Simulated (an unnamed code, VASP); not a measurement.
**Cross-check of HfS2 between VASP and the unnamed code**

Aim: how closely do two programs agree when they are given the same cell, functional and k mesh? The cell comes out of the VASP series on this material, whose earlier steps may have relaxed, scaled or displaced it; both programs get it as it stands.

Program: the unnamed code. Level of theory: plane waves, with VASP 6.6.1 beside it; band structure at PBEsol, single point at PBEsol and dielectric response at PBEsol. Results are calculated unless marked as measured.

## Step 1: Starting point

Symmetry: P-3m1, No. 164, trigonal system. The conventional cell has a = 3.590 Å, b = 3.590 Å, c = 5.925 Å, α = 90.00°, β = 90.00°, γ = 120.00°. Nearest to Hf lie 6 S at 2.53 Å. Nearest to S lie 3 Hf at 2.53 Å. Farther neighbours and most contacts between anions are not listed.

Coordinates:

```xyz
3
Lattice="3.5900 0.0000 0.0000 -1.7950 3.1090 0.0000 0.0000 0.0000 5.9247" Properties=species:S:1:pos:R:3 pbc="T T T"
Hf    0.0000    0.0000    0.0000
S     1.7950    1.0363    4.4789
S     0.0000    2.0727    1.4458
```

## Step 2: VASP: band structure, PBEsol

The same path points are solved in both programs, so levels can be compared one by one.

Lines of VASP's logs that name or quote its potential files are left out.

Input file INCAR:

```
SYSTEM = HfS2
PREC = Accurate
ENCUT = 400
EDIFF = 1E-06
NELM = 100
ISMEAR = 0
SIGMA = 0.05
LREAL = .FALSE.
ALGO = Normal
GGA = PS
NBANDS = 24
LASPH = .TRUE.
LORBIT = 11
LWAVE = .FALSE.
LCHARG = .FALSE.
KPAR = 2
```

Input file POSCAR:

```
HfS2
1.0
    3.5899628157      0.0000000000      0.0000000000
   -1.7949814079      3.1089989970      0.0000000000
    0.0000000000      0.0000000000      5.9246702216
Hf S
1 2
Direct
    0.0000000000      0.0000000000      0.0000000000
    0.6666666700      0.3333333300      0.7559749979
    0.3333333300      0.6666666700      0.2440250021
```

Input file KPOINTS:

```
Automatic mesh
0
Gamma
7 7 4
0 0 0
```

Input file KPOINTS_OPT:

```
Line mode
16
Line-mode
Reciprocal
  0.00000000   0.00000000   0.00000000 GAMMA
  0.50000000   0.00000000   0.00000000 M

  0.50000000   0.00000000   0.00000000 M
  0.33333333   0.33333333   0.00000000 K

  0.33333333   0.33333333   0.00000000 K
  0.00000000   0.00000000   0.00000000 GAMMA

  0.00000000   0.00000000   0.00000000 GAMMA
  0.00000000   0.00000000   0.50000000 A

  0.00000000   0.00000000   0.50000000 A
  0.50000000   0.00000000   0.50000000 L

  0.50000000   0.00000000   0.50000000 L
  0.33333333   0.33333333   0.50000000 H

  0.33333333   0.33333333   0.50000000 H
  0.00000000   0.00000000   0.50000000 A

  0.50000000   0.00000000   0.50000000 L
  0.50000000   0.00000000   0.00000000 M

  0.33333333   0.33333333   0.00000000 K
  0.33333333   0.33333333   0.50000000 H
```

The projector-augmented-wave data sets are Hf_pv and S (PBE family, release 64).

Run with:

```bash
$ mpirun -np 2 vasp_std
```

Numbers of over 12 decimals in the logs are rounded to 6 here.

The log of the run:

```text
[banner, memory and clock lines left out]
running    2 mpi-ranks, on    1 nodes
 distrk:  each k-point on    1 cores,    2 groups
 distr:  one band on    1 cores,    1 groups

 POSCAR found type information on POSCAR HfS
 POSCAR found :  2 types and       3 ions
|                                                                             |
|               ----> ADVICE to this user running VASP <----                  |
|                                                                             |
|     You enforced a specific xc type in the INCAR file but a different       |
|     [... a line on the potential file left out ...]
|     I HOPE YOU KNOW WHAT YOU ARE DOING!                                     |
|                                                                             |

 LDA part: xc-table for (Slater+PW92), standard interpolation
 POSCAR, INCAR and KPOINTS ok, starting setup
 FFT: planning ... GRIDC
 FFT: planning ... GRID_SOFT
 FFT: planning ... GRID
 WAVECAR not read
 entering main loop
       N       E                     dE             d eps       ncg     rms          rms(c)
DAV:   1     0.777500760620E+02    0.77750E+02   -0.87985E+03  1344   0.661E+02
DAV:   2    -0.208541724170E+02   -0.98604E+02   -0.94083E+02  1656   0.181E+02
DAV:   3    -0.256264500110E+02   -0.47723E+01   -0.47492E+01  1776   0.337E+01
DAV:   4    -0.256821505828E+02   -0.55701E-01   -0.55694E-01  1568   0.430E+00
DAV:   5    -0.256831528651E+02   -0.10023E-02   -0.10023E-02  1888   0.551E-01    0.524E+01
DAV:   6    -0.241762698542E+02    0.15069E+01   -0.26413E+00  1544   0.698E+00    0.374E+01
DAV:   7    -0.241268320127E+02    0.49438E-01   -0.11984E+00  1712   0.556E+00    0.338E+00
DAV:   8    -0.240638029095E+02    0.63029E-01   -0.22699E-01  1536   0.232E+00    0.155E+00
DAV:   9    -0.240591839018E+02    0.46190E-02   -0.28215E-02  1728   0.840E-01    0.680E-01
DAV:  10    -0.240595141366E+02   -0.33023E-03   -0.47195E-03  1496   0.286E-01    0.432E-01
DAV:  11    -0.240595600504E+02   -0.45914E-04   -0.12508E-04  1760   0.606E-02    0.132E-01
DAV:  12    -0.240595520433E+02    0.80071E-05   -0.36382E-05  1600   0.290E-02    0.247E-02
DAV:  13    -0.240595541448E+02   -0.21015E-05   -0.60649E-06  1760   0.103E-02    0.429E-03
DAV:  14    -0.240595542868E+02   -0.14208E-06   -0.63315E-07  1304   0.345E-03
   1 F= -.24059554E+02 E0= -.24059554E+02  d E =-.278022E-13
 Start KPOINTS_OPT (optional k-point list driver)
k-point batch [1-28\144]
       N       E                     dE             ncg
DAV:   1    -0.255828855274E+04   -0.15808E+05     1352
DAV:   2    -0.515968785764E+04   -0.26014E+04     1696
DAV:   3    -0.527812455117E+04   -0.11844E+03     1792
DAV:   4    -0.527953932322E+04   -0.14148E+01     1640
DAV:   5    -0.527956403094E+04   -0.24708E-01     1840
DAV:   6    -0.527956461583E+04   -0.58490E-03     1688
DAV:   7    -0.527956463158E+04   -0.15749E-04     1800
DAV:   8    -0.527956463199E+04   -0.40855E-06     1200
[...]
k-point batch [141-144\144]
       N       E                     dE             ncg
DAV:   1     0.164847693341E+05   -0.33567E+04      192
DAV:   2     0.160984099122E+05   -0.38636E+03      264
DAV:   3     0.160817853434E+05   -0.16625E+02      248
DAV:   4     0.160815931908E+05   -0.19215E+00      240
DAV:   5     0.160815900560E+05   -0.31348E-02      272
DAV:   6     0.160815899892E+05   -0.66790E-04      216
DAV:   7     0.160815899873E+05   -0.18411E-05      272
DAV:   8     0.160815899873E+05   -0.46315E-07      160
```

Parts of OUTCAR (step 2):

```text
ion  position               nearest neighbor table
   1  0.000  0.000  0.000-   2 2.53   3 2.53   3 2.53   2 2.53   2 2.53   3 2.53
   2  0.667  0.333  0.756-   1 2.53   1 2.53   1 2.53
   3  0.333  0.667  0.244-   1 2.53   1 2.53   1 2.53

  LATTYP: Found a hexagonal cell.
 ALAT       =     3.5899628157
 C/A-ratio  =     1.6503430608

 Subroutine GETGRP returns: Found 12 space group operations
 (whereof 12 operations were pure point group operations)

The static configuration has the point symmetry D_3d.

 Found     28 irreducible k-points:

   k-points           NKPTS =     28   k-points in BZ     NKDIM =     28   number of bands    NBANDS=     24

   dimension x,y,z NGX =    24 NGY =   24 NGZ =   40
   dimension x,y,z NGXF=    48 NGYF=   48 NGZF=   80

   ENCUT  =  400.0 eV  29.40 Ry    5.42 a.u.   5.85  5.85  9.66*2*pi/ulx,y,z

   NELECT =      22.0000    total number of electrons

 k-points in reciprocal lattice and weights: Automatic mesh
   0.00000000  0.00000000  0.00000000       0.005
   0.14285714  0.00000000  0.00000000       0.031
   0.28571429 -0.00000000  0.00000000       0.031
   0.42857143  0.00000000  0.00000000       0.031
   0.14285714  0.14285714  0.00000000       0.031
   0.28571429  0.14285714  0.00000000       0.061
   0.42857143  0.14285714  0.00000000       0.031
   0.28571429  0.28571429  0.00000000       0.031
   0.00000000  0.00000000  0.25000000       0.010
[...]
0.42857143  0.14285714  0.50000000       0.031
   0.28571429  0.28571429  0.50000000       0.031

 average (electrostatic) potential at core
       1 -38.7479       2 -87.2161       3 -87.2161

 E-fermi :   3.5165

 k-point     1 :       0.0000    0.0000    0.0000
  band No.  band energies     occupation
    ...
      7       0.5123      2.00000
      8       0.5123      2.00000
      9       3.2507      2.00000
     10       3.2761      2.00000
     11       3.2761      2.00000
     12       5.2395      0.00000
     13       5.2395      0.00000
     14       5.8001      0.00000
     15       8.7765      0.00000
     16       8.7765      0.00000
    ...

 k-point     2 :       0.1429    0.0000    0.0000
  band No.  band energies     occupation
    ...
      7       0.2272      2.00000
      8       0.6346      2.00000
      9       1.9410      2.00000
     10       2.7508      2.00000
     11       3.2562      2.00000
     12       5.1625      0.00000
     13       5.8739      0.00000
     14       6.1740      0.00000
     15       8.3245      0.00000
     16       8.7723      0.00000
    ...

 k-point     3 :       0.2857   -0.0000    0.0000
  band No.  band energies     occupation
    ...
      7      -0.0522      2.00000
      8       0.2466      2.00000
      9       0.8188      2.00000
     10       2.1653      2.00000
     11       2.5550      2.00000
     12       4.7201      0.00000
     13       6.7107      0.00000
     14       6.9187      0.00000
     15       9.0977      0.00000
     16       9.1829      0.00000
    ...

  Total       -0.0127990     -0.0127990      0.0078336      0.0000000      0.0000000      0.0000000
  in kB       -0.3101071     -0.3101071      0.1898014      0.0000000      0.0000000      0.0000000
  external PRESSURE =      -0.1434709 kB  Pullay stress =       0.0000000 kB

  energy-cutoff  :      400.00
  volume of cell :       66.13
      direct lattice vectors                 reciprocal lattice vectors
     3.589962816  0.000000000  0.000000000     0.278554417  0.160823468  0.000000000
    -1.794981408  3.108998997  0.000000000     0.000000000  0.321646936  0.000000000
     0.000000000  0.000000000  5.924670222     0.000000000  0.000000000  0.168785766

 POSITION                                       TOTAL-FORCE (eV/Angst)
 -----------------------------------------------------------------------------------
      0.00000      0.00000      0.00000        -0.000000      0.000000     -0.000000
      1.79498      1.03633      4.47890         0.000000      0.000000     -0.001246
     -0.00000      2.07267      1.44577        -0.000000      0.000000      0.001246
 -----------------------------------------------------------------------------------
    total drift:                               -0.000000      0.000000      0.000000

  FREE ENERGIE OF THE ION-ELECTRON SYSTEM (eV)
  ---------------------------------------------------
  free  energy   TOTEN  =       -24.0595542868 eV

  energy  without entropy=      -24.0595542868  energy(sigma->0) =      -24.05955429

 total charge
# of ion       s       p       d       tot
------------------------------------------
    1        0.316   6.553   1.486   8.355
    2        1.337   2.410   0.000   3.747
    3        1.337   2.410   0.000   3.747
--------------------------------------------------
tot          2.990  11.373   1.486  15.849

[... 3 further parts left out ...]
```

The run ends at a pressure of -0.01 GPa, with forces up to 0.0012 eV/Å.

## Step 3: unnamed code: band structure, PBEsol

The unnamed code runs on its default PAW (the set named soft_2) files.

The same cell, functional, mesh and smearing now go to the unnamed code, which takes its cutoff from its data sets.

Input file input.yaml:

```yaml
crystal:
  lattice:
    - [3.5899628157, 0.0, 0.0]
    - [-1.7949814079, 3.108998997, 0.0]
    - [0.0, 0.0, 5.9246702216]
  atoms:
    - { symbol: Hf, position: [0.0, 0.0, 0.0] }
    - { symbol: S, position: [0.66666667, 0.33333333, 0.7559749979] }
    - { symbol: S, position: [0.33333333, 0.66666667, 0.2440250021] }
hamiltonian:
  xc: pbesol
  pseudopotentials: { kind: paw }
kpoints:
  mp_grid: { grid: [7, 7, 4] }
  band_path:
    path:
      - [0.0, 0.0, 0.0]
      - [0.1, 0.0, 0.0]
      - [0.13333, 0.0, 0.0]
      - [0.3, 0.0, 0.0]
      - [0.46667, 0.0, 0.0]
      - [0.46667, 0.06667, 0.0]
      - [0.41111, 0.17778, 0.0]
      - [0.35556, 0.28889, 0.0]
      - [0.28889, 0.28889, 0.0]
      - [0.17778, 0.17778, 0.0]
      - [0.06667, 0.06667, 0.0]
      - [0.0, 0.0, 0.03333]
      - [0.0, 0.0, 0.2]
      - [0.0, 0.0, 0.36667]
      - [0.0, 0.0, 0.5]
      - [0.16667, 0.0, 0.5]
      - [0.3, 0.0, 0.5]
      - [0.46667, 0.0, 0.5]
      - [0.5, 0.0, 0.5]
      - [0.46667, 0.06667, 0.5]
      - [0.41111, 0.17778, 0.5]
      - [0.35556, 0.28889, 0.5]
      - [0.28889, 0.28889, 0.5]
      - [0.17778, 0.17778, 0.5]
      - [0.06667, 0.06667, 0.5]
      - [0.5, 0.0, 0.46667]
      - [0.5, 0.0, 0.3]
      - [0.5, 0.0, 0.13333]
      - [0.33333, 0.33333, 0.0]
      - [0.33333, 0.33333, 0.16667]
      - [0.33333, 0.33333, 0.33333]
      - [0.33333, 0.33333, 0.5]
    npoints: 1
scf:
  occupations: { method: gaussian, width: 0.05 }
  n_extra_bands: 7
output:
  forces: true
  stress: true
  eigenvalues: true
```

Run with:

```bash
$ dft run input.yaml --threads 2 --pin off --max-ram 4608MiB --backend cpu --events-out ev --progress --plain --runs-dir out
```

The log of the run:

```text
scf.n_extra_bands = 7 over 19 filled bands (N_el = 38.0): the run solves 26 bands
Engine: dft, aarch64-unknown-linux-gnu
Pseudopotentials: kind: paw
Pseudopotential: Hf, paw, valence charge 26, recommended cutoff 420 eV (normal), Hf.paw
Pseudopotential: S, paw, valence charge 6, recommended cutoff 420 eV (normal), S.paw
Functional definition: PBEsol
  exchange = pbesol_x
  correlation = pbesol_c
Crystal: 3 atoms, lattice volume = 66.126 Å³
Basis set: ecut = 420 eV, 1285 PW (Γ), exchange–correlation on 48×48×80 points (8 copies of the dense FFT grid, shifted against one another)
Bands: 26, of which v1, the nominal top of the filled ones, is band 19 counted from 1 (18 counted from 0)
Symmetry: 12 space group operations
Space group: P-3m1 (ITA 164), of the structure as read, at distance tolerance 4.0e-5 Å
k-points: 28 of 196
Non-local potential: Hf, projectors of the file, l = 0: 3, l = 1: 2, l = 2: 2, l = 3: 3
Non-local potential: S, projectors of the file, l = 0: 2, l = 1: 2, l = 2: 2
PAW form: soft (Blöchl's): semilocal exchange-correlation on the pseudo side does not see the compensation charge
PAW frozen core: Hf, regenerated for the run's functional, and the local potential with it (the file was generated under x = pbe(κ = 0.804, μ = 0.219515), c = pbe(β = 0.066725))
PAW frozen core: S, regenerated for the run's functional, and the local potential with it (the file was generated under x = pbe(κ = 0.804, μ = 0.219515), c = pbe(β = 0.066725))
PAW one-centre angular grid: Hf, 590 points (default); XC on 64 Gauss nodes
PAW one-centre angular grid: S, 110 points (default); XC on 64 Gauss nodes
Initial density: superposition of atomic densities (neutral atoms: chi_scale 0, normalization atom), corrected by the library's trained network
Initial wavefunctions: pseudopotential atomic-orbital guess
Functional: x = pbesol(κ = 0.804, μ = 0.123457), c = pbesol(β = 0.046)
SCF iter   1: F=—  HF=-17372.575953 eV  |F-HF|=—  |Δ(HF+E_count)|=         —  Δρ=5.27e-3  dr2=3.61e-2  ethr=1.77e-3  ⟨swp⟩=5.7  Hψ=3140  notcnv=0
preconditioner: auto → Resta (q_TF=auto, 2.488 Å⁻¹)  ε∞=4.6  [insulator: Δε(μ)=0.887 eV  Ē_g=13.200 eV  σ=0.050 eV  W_gap=1.00  n_scr=22 (ndim 8)  ℏωp=25.0 eV  f_vac=0.071  D(μ)=0.00/eV (n_scr^D=0)  ε∞_Penn≈4.6]
SCF iter   2: F=—  HF=-17372.568366 eV  |F-HF|=—  |Δ(HF+E_count)|=   7.59e-3  Δρ=1.60e-3  dr2=1.78e-3  ethr=9.49e-5  ⟨swp⟩=2.0  Hψ=1103  notcnv=0  defer=48
SCF iter   3: F=—  HF=-17372.568349 eV  |F-HF|=—  |Δ(HF+E_count)|=   1.74e-5  Δρ=7.08e-4  dr2=3.35e-4  ethr=4.68e-6  ⟨swp⟩=2.0  Hψ=1021  notcnv=0  defer=48
SCF iter   4: F=—  HF=-17372.568406 eV  |F-HF|=—  |Δ(HF+E_count)|=   5.68e-5  Δρ=3.25e-4  dr2=1.01e-4  ethr=8.80e-7  ⟨swp⟩=2.1  Hψ=1120  notcnv=0  defer=48
SCF iter   5: F=—  HF=-17372.568423 eV  |F-HF|=—  |Δ(HF+E_count)|=   1.70e-5  Δρ=9.47e-5  dr2=4.88e-6  ethr=2.65e-7  ⟨swp⟩=2.0  Hψ=1091  notcnv=0  defer=48
SCF iter   6: F=—  HF=-17372.568435 eV  |F-HF|=—  |Δ(HF+E_count)|=   1.24e-5  Δρ=3.22e-5  dr2=8.59e-7  ethr=1.28e-8  ⟨swp⟩=2.0  Hψ=1207  notcnv=0  defer=48
SCF iter   7: F=-17372.568435 eV  HF=-17372.568435 eV  |F-HF|=5.41e-8  |Δ(HF+E_count)|=   1.59e-7  Δρ=6.66e-6  dr2=4.69e-8  ethr=2.63e-10  ⟨swp⟩=7.9  Hψ=3723  notcnv=0
SCF 1 converged in 7 iterations: F = -17372.568435 eV  dr2 = 4.69e-8
  greatest PAW one-centre occupation: 0.998 electrons in one spin orbital (limit 2), on the Hf atom at site 0 (counted from 0), in its partial waves of l = 3
NSCF: frozen V_eff on 32 k-points
SCF converged after 7 iterations
Free energy (F): -17372.568435 eV
Harris-Foulkes:  -17372.568435 eV  (|F-HF|=5.41e-8)
Internal energy: -17372.568435 eV  (E = F + TS)
E sigma→0 (E₀):  -17372.568435 eV
Fermi energy:    9.599063 eV
--- Per-component energies (eV) ---
  E_band       = -204.145093
  E_kinetic    = 635.331393
  E_local      = -8255.454112  (includes V_loc(G=0)·N_el)
  E_nonlocal   = -1180.743841
  E_hartree    = 3812.956023
  E_xc         = -489.874608
  E_vxc        = -440.589847  (∫ρ·V_xc dr)
  E_paw        = -7974.988982  (= ΣΔE_a)
  E_vpaw       = 1411.397290  (= ΣTr[D̂ρ^β])
  E_aug_tail   = 0.000002  (compensation charges beyond the density's cutoff)
  E_ewald      = -3921.169299
  E_core_change = 1.374990  (= ΣΔE_core)
  E_smearing   = -0.000000  (= −TS)
  E_closure    = 0.000000  (closes the sum)
  Σ components = -17372.568435   (vs F -17372.568435, Δ=0.00e0)
--- Forces (eV/Å), atoms counted from 1 ---
  atom   1  Hf     0.00000000     0.00000000     0.00000000
  atom   2  S      0.00000000    -0.00000000    -0.05142315
  atom   3  S      0.00000000     0.00000000     0.05142315
  max |Σ_I F_I| component: 9.25e-18 eV/Å
--- Stress (GPa, compression-positive) ---
        0.446476       0.000000       0.000000
        0.000000       0.446476      -0.000000
        0.000000      -0.000000       0.409343
  P = ⅓ Tr σ = 0.4341 GPa (4.341 kbar)
--- Band table (eV; the first three rows and the last of 28) ---
  k-point 0: bands = [... 15 lower, 6.3144, 9.0905, 9.1111, 9.1111, 11.0464, 11.0464, 11.6154, 14.5724, ... 3 higher]
  k-point 1: bands = [... 15 lower, 6.3323, 8.1947, 9.0476, 9.0476, 11.0261, 11.0261, 11.8588, 14.7724, ... 3 higher]
  k-point 2: bands = [... 15 lower, 6.3507, 7.2249, 8.9854, 8.9854, 11.0055, 11.0055, 11.9664, 14.9922, ... 3 higher]
  k-point 27: bands = [... 15 lower, 5.9281, 6.7281, 7.2444, 7.4526, 11.7078, 12.0659, 13.0183, 14.7577, ... 3 higher]
```

The job ended after 2.6 s (2 threads of Arm Neoverse V2, shared host; peak memory 0.35 GiB; 4.3 s of CPU time).

The column dr2 measures how far the density is from self-consistency, as an energy; F and HF (Harris–Foulkes) agree once it is small.

## Step 4: Side by side

Known differences besides the PAW data sets themselves: the data sets hold 38 valence electrons in the unnamed code (default PAW (the set named soft_2) files) and 22 in VASP; the cutoff is 420 eV in the unnamed code and 400 eV in VASP; the unnamed code makes its cores anew for this functional, VASP keeps those of its PBE data sets. Total energies have different zeros and are not compared.

The two programs side by side:

| quantity | unnamed code | VASP | difference |
| --- | --- | --- | --- |
| pressure (GPa) | 0.43 | -0.01 | +0.45 |
| gap over the path points (eV) | 0.914 | 0.938 | -0.025 |

Levels at points of the path, from each program's valence-band top (eV; 4 filled, then empty):

| k (reciprocal lattice) | unnamed code | VASP |
| --- | --- | --- |
| 0.000 0.000 0.000 | -2.81 -0.04 -0.01 -0.01 1.92 1.92 2.49 | -2.78 -0.04 -0.01 -0.01 1.95 1.95 2.51 |
| 0.100 0.000 0.000 | -2.75 -0.78 -0.32 0.00 1.94 2.29 2.68 | -2.71 -0.78 -0.32 0.00 1.96 2.31 2.70 |
| 0.133 0.000 0.000 | -2.70 -1.22 -0.50 -0.02 1.87 2.50 2.82 | -2.67 -1.22 -0.49 -0.02 1.90 2.52 2.84 |
| 0.300 0.000 0.000 | -3.13 -2.49 -1.17 -0.85 1.37 3.47 3.69 | -3.11 -2.46 -1.16 -0.84 1.39 3.49 3.71 |
| 0.467 0.000 0.000 | -2.65 -2.53 -1.95 -1.28 1.11 4.08 4.18 | -2.63 -2.49 -1.94 -1.27 1.13 4.11 4.21 |
| 0.467 0.067 0.000 | -2.60 -2.48 -1.93 -1.55 1.34 4.05 4.11 | -2.58 -2.45 -1.92 -1.54 1.36 4.07 4.13 |
| 0.411 0.178 0.000 | -2.68 -2.37 -2.32 -1.72 2.14 3.77 3.87 | -2.66 -2.35 -2.31 -1.70 2.16 3.79 3.90 |
| 0.356 0.289 0.000 | -3.52 -2.25 -2.23 -1.70 2.56 3.64 3.77 | -3.50 -2.23 -2.21 -1.68 2.58 3.66 3.80 |
| 0.289 0.289 0.000 | -3.34 -2.37 -2.24 -1.61 2.56 3.50 3.86 | -3.31 -2.35 -2.23 -1.59 2.58 3.52 3.88 |
| 0.178 0.178 0.000 | -3.30 -2.44 -1.84 -0.70 2.13 2.81 4.09 | -3.28 -2.42 -1.82 -0.69 2.15 2.83 4.11 |

At this near-relaxed geometry the largest component of a force difference is 50 meV/Å. Among the levels compared (up to four filled and three empty ones at each point), filled levels agree within 35 meV and empty ones within 30 meV.

## Step 5: What moves the difference

The difference is large enough to ask for its cause, so further runs change the set-up of one program at a time, as the table lists.

| run | r.m.s. force difference (meV/Å) |
| --- | --- |
| as above | 24 |
| cores kept as stored, as VASP does, whose cores stay as stored | 26 |
| unnamed code's all-electron LAPW method | 25 |
| unnamed code's larger PAW set (cutoff 620 eV) | 27 |
| norm-conserving potentials (cutoff 789 eV) | 10 |

Wall times of the further runs, in the table's order: the unnamed code 2.3 s, the unnamed code 19 s, the unnamed code 5.3 s and the unnamed code 4 s, on 2 threads of Arm Neoverse V2, shared host.

[end of part 1 of 2]

[Lines on the potential files, build, host, timing and source positions are cut from VASP's logs without a mark.]

[Logs are printed without paths, hosts, clocks, repeated set-up lines and the standing remarks that a program may print on its own settings, such as how far it seeks lower states.]

[Hosts, paths, dates, database ids (printed as entryN), source tags and the programs' standing remarks are cut or masked in the printed files.]
